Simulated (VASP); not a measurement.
Results of a VASP single-point calculation on KCaCl3 (database structure)

POSCAR

```
K  Ca Cl
 1.0000000000000000
     5.3493812211829743    0.0000000000000000    0.0000000000000000
     0.0000000000000000    5.3493812211829743   -0.0000000000000000
     0.0000000000000000    0.0000000000000000    5.3493812211829743
 K   Ca  Cl
   1   1   3
Cartesian
 -0.0000000000000000  0.0000000000000000  0.0000000000000000
  2.6746906105914872  2.6746906105914872  2.6746906105914872
  0.0000000000000000  2.6746906105914872  2.6746906105914872
  2.6746906105914872  0.0000000000000000  2.6746906105914872
  2.6746906105914872  2.6746906105914872 -0.0000000000000000
```

```
gap between bands v and c : 5.52 eV
least direct gap          : 5.81 eV
```

Band v is the last that the valence electrons fill when counted band by band, and c is the next. Levels in eV from the top of v:

| point | v−1 | v | c | c+1 |
| --- | --- | --- | --- | --- |
| Γ | -0.29 | -0.29 | 5.52 | 6.30 |
| X | -0.39 | -0.39 | 6.47 | 7.36 |
| M | -0.85 | -0.01 | 7.52 | 7.52 |
| R | 0.00 | 0.00 | 7.12 | 8.17 |

Which of these levels of theory gave these results?
A. PBE
B. PBE0
C. PBE with spin–orbit coupling
D. HSE06
E. LDA
F. r²SCAN
G. PBEsol

F.

The INCAR was:

```
LREAL = .FALSE.
LCHARG = .FALSE.
IBRION = -1
ISMEAR = 0
ENCUT = 520
SIGMA = 0.01
LWAVE = .FALSE.
PREC = Accurate
ALGO = Normal
NBANDS = 28
ISIF = 2
NSW = 0
LASPH = .TRUE.
METAGGA = R2SCAN
EDIFF = 1E-7
NELM = 120
```

The r2SCAN single point behind this (5 atoms in its input) took 3.2 min of wall time on one MPI rank of Intel Xeon Platinum 8488C. The command was `mpirun -np 1 vasp_std`. The host was shared with other jobs.
